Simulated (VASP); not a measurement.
# CdPb3 (I4/mmm) in VASP: single point with r2SCAN

Aim: the single point of CdPb3 with r2SCAN.

Everything below comes from runs of VASP 6.6.1. Logs are shortened: lines on timing, memory, paths and dates and some standing lists are left out, and cuts for length are marked.

**1. The cell of the first run**

Symmetry: I4/mmm, No. 139, tetragonal system. The conventional cell has a = 4.798 Å, b = 4.798 Å, c = 10.180 Å, α = 90.00°, β = 90.00°, γ = 90.00°. Within 4.5 Å of Cd (site symmetry 4/mmm) lie 12 Pb at 3.39 to 3.50 Å. Within 4.5 Å of Pb (site symmetry -4m2) lie 8 Pb at 3.39 to 3.50 Å and 4 Cd at 3.50 Å. Pb (site symmetry 4/mmm) has 4 Cd at 3.39 Å and 8 Pb at 3.50 Å within 4.5 Å.

**2. Single point, r2SCAN**

The input, POSCAR:

```
CdPb3
1.0
   -2.3988868300      2.3988868300      5.0900451200
    2.3988868300     -2.3988868300      5.0900451200
    2.3988868300      2.3988868300     -5.0900451200
Cd Pb
1 3
Direct
    0.0000000000      0.0000000000      0.0000000000
    0.7500000000      0.2500000000      0.5000000000
    0.2500000000      0.7500000000      0.5000000000
    0.5000000000      0.5000000000      0.0000000000
```

The input, INCAR.step1:

```
SYSTEM = CdPb3
PREC     = Accurate       ! precision mode
ENCUT    = 550            ! plane-wave cutoff, eV
ISMEAR   = 0              ! smearing method
SIGMA    = 0.1            ! smearing width, eV
LREAL    = .False.        ! projectors in reciprocal space
LASPH    = .True.         ! aspherical terms in the spheres
NELM     = 120            ! most SCF steps
NBANDS   = 35             ! bands
GGA      = PE             ! functional
ALGO     = Normal         ! electronic algorithm
EDIFF    = 1E-5           ! SCF threshold, eV
LWAVE    = .True.         ! write WAVECAR
LCHARG   = .False.        ! write CHGCAR
GGA_COMPAT= .False.
```

The input, INCAR.step2:

```
SYSTEM = CdPb3
PREC     = Accurate       ! precision mode
ENCUT    = 550            ! plane-wave cutoff, eV
EDIFF    = 1E-6           ! SCF threshold, eV
ISMEAR   = 0              ! smearing method
SIGMA    = 0.1            ! smearing width, eV
LREAL    = .False.        ! projectors in reciprocal space
LASPH    = .True.         ! aspherical terms in the spheres
NELM     = 120            ! most SCF steps
ALGO     = Normal         ! electronic algorithm
ISIF     = 2              ! what is computed and relaxed
LWAVE    = .False.        ! write WAVECAR
LCHARG   = .False.        ! write CHGCAR
METAGGA  = R2SCAN         ! meta-GGA
LMIXTAU  = .True.       
NBANDS   = 35             ! bands
ISTART   = 1            
GGA_COMPAT= .False.
```

The input, KPOINTS:

```
Automatic mesh
0
Gamma
  6 6 6
  0 0 0
```

Potentials or basis: VASP PAW PBE potentials, release 64 (Cd, Pb_d).

Command:

```
cat potpaw_PBE.64/Cd/POTCAR potpaw_PBE.64/Pb_d/POTCAR > POTCAR
cp INCAR.step1 INCAR
mpirun -np 1 vasp_std > vasp.out
cp INCAR.step2 INCAR
mpirun -np 1 vasp_std > vasp.out
```

OUTCAR:

```text
SYSTEM = CdPb3
   PREC = Accurate
   ENCUT = 550
   EDIFF = 1E-6
   ISMEAR = 0
   LREAL = .False.
   LASPH = .True.
   NELM = 120
   ISIF = 2
   METAGGA = R2SCAN
   ISTART = 1

 ion  position               nearest neighbor table
   1  0.000  0.000  0.000-   4 3.39   4 3.39   4 3.39   4 3.39   2 3.50   2 3.50   3 3.50   3 3.50
                             3 3.50   2 3.50   3 3.50   2 3.50
   2  0.750  0.250  0.500-   3 3.39   3 3.39   3 3.39   3 3.39   4 3.50   4 3.50   1 3.50   1 3.50
                             4 3.50   1 3.50   4 3.50   1 3.50
   3  0.250  0.750  0.500-   2 3.39   2 3.39   2 3.39   2 3.39   1 3.50   1 3.50   4 3.50   4 3.50
                             4 3.50   1 3.50   4 3.50   1 3.50
   4  0.500  0.500  0.000-   1 3.39   1 3.39   1 3.39   1 3.39   3 3.50   3 3.50   2 3.50   2 3.50
                             3 3.50   2 3.50   3 3.50   2 3.50

  LATTYP: Found a body centered tetragonal cell.
 ALAT       =     4.7977736600
 C/A-ratio  =     2.1218362852

  Lattice vectors:

 A1 = (  -2.3988868300,   2.3988868300,   5.0900451200)
 A2 = (   2.3988868300,  -2.3988868300,   5.0900451200)
 A3 = (   2.3988868300,   2.3988868300,  -5.0900451200)

Analysis of symmetry for initial positions (statically):
=====================================================================
 Subroutine PRICEL returns:
 Original cell was already a primitive cell.

 Routine SETGRP: Setting up the symmetry group for a
 body centered tetragonal supercell.

 Subroutine GETGRP returns: Found 16 space group operations
 (whereof 16 operations were pure point group operations)
 out of a pool of 16 trial point group operations.

The static configuration has the point symmetry D_4h.

Analysis of symmetry for dynamics (positions and initial velocities):
=====================================================================
 Subroutine PRICEL returns:
 Original cell was already a primitive cell.

 Routine SETGRP: Setting up the symmetry group for a
 body centered tetragonal supercell.

 Subroutine GETGRP returns: Found 16 space group operations
 (whereof 16 operations were pure point group operations)
 out of a pool of 16 trial point group operations.

The dynamic configuration has the point symmetry D_4h.

 Subroutine INISYM returns: Found 16 space group operations
 (whereof 16 operations are pure point group operations),
 and found     1 'primitive' translations

----------------------------------------------------------------------------------------

                                     Primitive cell

  volume of cell :     117.1659

  direct lattice vectors                    reciprocal lattice vectors
    -2.398886830  2.398886830  5.090045120     0.000000000  0.208430008  0.098230956
     2.398886830 -2.398886830  5.090045120     0.208430008  0.000000000  0.098230956
     2.398886830  2.398886830 -5.090045120     0.208430008  0.208430008  0.000000000

  length of vectors
     6.117015234  6.117015234  6.117015234     0.230417857  0.230417857  0.294764543

  position of ions in fractional coordinates (direct lattice)
     0.000000000  0.000000000  0.000000000
     0.750000000  0.250000000  0.500000000
     0.250000000  0.750000000  0.500000000
     0.500000000  0.500000000  0.000000000

  ion indices of the primitive-cell ions
   primitive index   ion index
                 1           1
                 2           2
                 3           3
                 4           4

----------------------------------------------------------------------------------------

 KPOINTS: Automatic mesh

Automatic generation of k-mesh.
 Grid dimensions read from file:
 generate k-points for:    6    6    6

 Generating k-lattice:

  Cartesian coordinates                     Fractional coordinates (reciprocal lattice)
     0.000000000  0.034738335  0.016371826     0.166666667  0.000000000  0.000000000
     0.034738335  0.000000000  0.016371826     0.000000000  0.166666667  0.000000000
     0.034738335  0.034738335  0.000000000     0.000000000  0.000000000  0.166666667

  Length of vectors
     0.038402976  0.038402976  0.049127424

  Shift w.r.t. Gamma in fractional coordinates (k-lattice)
     0.000000000  0.000000000  0.000000000

 Subroutine IBZKPT returns following result:
 ===========================================

 Found     30 irreducible k-points:

 Following reciprocal coordinates:
            Coordinates               Weight
  0.000000  0.000000  0.000000      1.000000
  0.166667 -0.000000  0.000000      8.000000
  0.333333 -0.000000  0.000000      8.000000
  0.500000  0.000000 -0.000000      4.000000
  0.166667  0.166667  0.000000      8.000000
  0.333333  0.166667  0.000000     16.000000
[... 16 lines left out ...]
 -0.333333 -0.333333  0.166667      8.000000
 -0.166667 -0.333333  0.166667      8.000000
 [... further k-points ...]
   k-points           NKPTS =     30   k-points in BZ     NKDIM =     30   number of bands    NBANDS=     35
   number of dos      NEDOS =    301   number of ions     NIONS =      4
   total plane-waves  NPLWV = 110592
   dimension x,y,z NGX =    48 NGY =   48 NGZ =   48
   dimension x,y,z NGXF=    96 NGYF=   96 NGZF=   96
   ions per type =               1   3
   NGX,Y,Z   is equivalent  to a cutoff of  13.05, 13.05, 13.05 a.u.
   NGXF,Y,Z  is equivalent  to a cutoff of  26.09, 26.09, 26.09 a.u.
 SYSTEM =  CdPb3
   PREC   = accura    normal or accurate (medium, high low for compatibility)
   ISTART =      1    job   : 0-new  1-cont  2-samecut
   ICHARG =      0    charge: 1-file 2-atom 10-const
   ISPIN  =      1    spin polarized calculation?
   LNONCOLLINEAR =      F non collinear calculations
   LSORBIT =      F    spin-orbit coupling
   LASPH  =      T    aspherical Exc in radial PAW
   ENCUT  =  550.0 eV  40.42 Ry    6.36 a.u.  11.70 11.70 11.70*2*pi/ulx,y,z
   NELM   =    120;   NELMIN=  2; NELMDL=  0     # of ELM steps
   EDIFF  = 0.1E-05   stopping-criterion for ELM
   LREAL  =      F    real-space projection
   EDIFFG = 0.1E-04   stopping-criterion for IOM
   NSW    =      0    number of steps for IOM
   IBRION =     -1    ionic relax: 0-MD 1-quasi-New 2-CG
   NFREE  =      0    steps in history (QN), initial steepest desc. (CG)
   ISIF   =      2    stress and relaxation
   ISYM   =      2    0-nonsym 1-usesym 2-fastsym
   POTIM  = 0.5000    time-step for ionic-motion
   TEBEG  =    0.0;   TEEND  =   0.0 temperature during run
   PSTRESS=    0.0 pullay stress
   NELECT =      54.0000    total number of electrons
   NUPDOWN=      -1.0000    fix difference up-down
   EMIN   =  10.00;   EMAX   =-10.00  energy-range for DOS
   EFERMI =   0.00;   METHOD = LEGACY
   ISMEAR =     0;   SIGMA  =   0.10  broadening in eV -4-tet -1-fermi 0-gaus
   EFERMI_NEDOS =   21; number of points for ismear=-14 and -15
   IALGO  =     38    algorithm
   IMIX   =      4    mixing-type and parameters
     AMIX     =   0.40;   BMIX     =  1.00
     AMIX_MAG =   1.60;   BMIX_MAG =  1.00
  volume/ion in A,a.u.               =      29.29       197.67
  Fermi-wavevector in a.u.,A,eV,Ry     =   1.264559  2.389670 21.757199  1.599109
  Thomas-Fermi vector in A             =   2.397858
   LORBIT       =      0    0 simple, 1 ext, 2 COOP (PROOUT), +10 PAW based schemes
   METAGGA = R2SCAN    functional components
   LHFCALC =     F    Hartree Fock is set to
   AEXX    =    0.0000 exact exchange contribution
   IVDW    =     0    specifies the selected vdW correction
   LEPSILON=     F    determine dielectric tensor
   LRPA    =     F    only Hartree local field effects (RPA)
 non-spin polarized calculation
 Gauss-broadening in eV      SIGMA  =   0.10
  energy-cutoff  :      550.00
  volume of cell :      117.17
 maximum number of plane-waves:      3475
   NGX = 23   NGY = 23   NGZ = 23

 number of electron      53.9999997 magnetization

 Free energy of the ion-electron system (eV)
  ---------------------------------------------------
  ext. energy  EPLUGINS =         0.00000000
  ---------------------------------------------------
  free energy    TOTEN  =      -188.76507689 eV

  energy without entropy =     -188.75366690  energy(sigma->0) =     -188.75937189

 E-fermi :   6.0394     XC(G=0): -10.8739

 val. band max:        6.0153635650   @ k =   0.3333   0.3333   0.0000
 cond. band min:       6.0437263506   @ k =  -0.1667  -0.3333   0.1667
 fundamental gap:      0.0283627855
 Fermi energy:         6.0394457458

 k-point     1 :       0.0000    0.0000    0.0000
  band No.  band energies     occupation
      1     -11.9274      2.00000
      2     -11.7971      2.00000
      3     -11.7746      2.00000
      4     -11.7274      2.00000
      5     -11.7274      2.00000
      6     -11.7102      2.00000
[... 27 lines left out ...]
     34      13.3171      0.00000
     35      14.1071      0.00000

 k-point     2 :       0.1667   -0.0000    0.0000
  band No.  band energies     occupation
      1     -11.8936      2.00000
      2     -11.7908      2.00000
      3     -11.7626      2.00000
      4     -11.7568      2.00000
      5     -11.7345      2.00000
      6     -11.6893      2.00000
[... 27 lines left out ...]
     34      13.3800      0.00000
     35      14.0066      0.00000

 k-point     3 :       0.3333   -0.0000    0.0000
  band No.  band energies     occupation
      1     -11.8026      2.00000
      2     -11.7858      2.00000
      3     -11.7820      2.00000
      4     -11.7165      2.00000
      5     -11.7069      2.00000
      6     -11.6735      2.00000
[... 27 lines left out ...]
     34      11.4942      0.00000
     35      11.8026      0.00000
[... 723 lines left out ...]
 k-point    23 :      -0.3333   -0.3333    0.1667
  band No.  band energies     occupation
      1     -11.8699      2.00000
      2     -11.8312      2.00000
      3     -11.8026      2.00000
      4     -11.7818      2.00000
      5     -11.7213      2.00000
      6     -11.7022      2.00000
[... 27 lines left out ...]
     34      10.7848      0.00000
     35      13.0802      0.00000

 k-point    24 :      -0.1667   -0.3333    0.1667
  band No.  band energies     occupation
      1     -11.8895      2.00000
      2     -11.8192      2.00000
      3     -11.8094      2.00000
      4     -11.7807      2.00000
      5     -11.7484      2.00000
      6     -11.6880      2.00000
[... 27 lines left out ...]
     34      11.8502      0.00000
     35      12.7391      0.00000

 [... further k-points ...]

------------------------ aborting loop because EDIFF is reached ----------------------------------------

  FORCE on cell =-STRESS in cart. coord.  units (eV):
  Direction    XX          YY          ZZ          XY          YZ          ZX
  --------------------------------------------------------------------------------------
  -------------------------------------------------------------------------------------
  Total        0.1407416      0.1407416     -0.6563264      0.0000000      0.0000000      0.0000000
  in kB        1.9245622      1.9245622     -8.9748938      0.0000000      0.0000000      0.0000000
  external PRESSURE =      -1.7085898 kB  Pullay stress =       0.0000000 kB

 VOLUME and BASIS-vectors are now :
 -----------------------------------------------------------------------------
  energy-cutoff  :      550.00
  volume of cell :      117.17
      direct lattice vectors                 reciprocal lattice vectors
    -2.398886830  2.398886830  5.090045120     0.000000000  0.208430008  0.098230956
     2.398886830 -2.398886830  5.090045120     0.208430008  0.000000000  0.098230956
     2.398886830  2.398886830 -5.090045120     0.208430008  0.208430008  0.000000000

 POSITION                                       TOTAL-FORCE (eV/Angst)
 -----------------------------------------------------------------------------------
      0.00000      0.00000      0.00000         0.000000     -0.000000     -0.000000
      0.00000      2.39889      2.54502         0.000000     -0.000000      0.000000
      2.39889      0.00000      2.54502        -0.000000      0.000000     -0.000000
      0.00000      0.00000      5.09005         0.000000     -0.000000     -0.000000
 -----------------------------------------------------------------------------------
    total drift:                                0.000000     -0.000000      0.000000

  FREE ENERGIE OF THE ION-ELECTRON SYSTEM (eV)
  ---------------------------------------------------
  free  energy   TOTEN  =      -188.7650768885 eV

  energy  without entropy=     -188.7536668984  energy(sigma->0) =     -188.75937189
```

Run time: 9.8 min. Hardware: 1 thread of Intel Xeon 8481C, shared host; peak memory 0.42 GiB.

What came out:

```yaml
Free_energy: -188.7651 eV
Pressure: -0.2 GPa
Band_gap_on_the_k_mesh: zero (bands 27 and 28 overlap by 3.48 eV)
```

Caveat: the PAW data sets were made with another functional, which shifts forces and pressure a little; spin-orbit coupling is left out, which moves the levels of the heavy elements.

The gap in the log of VASP goes by the Fermi energy; the results here count the filled bands.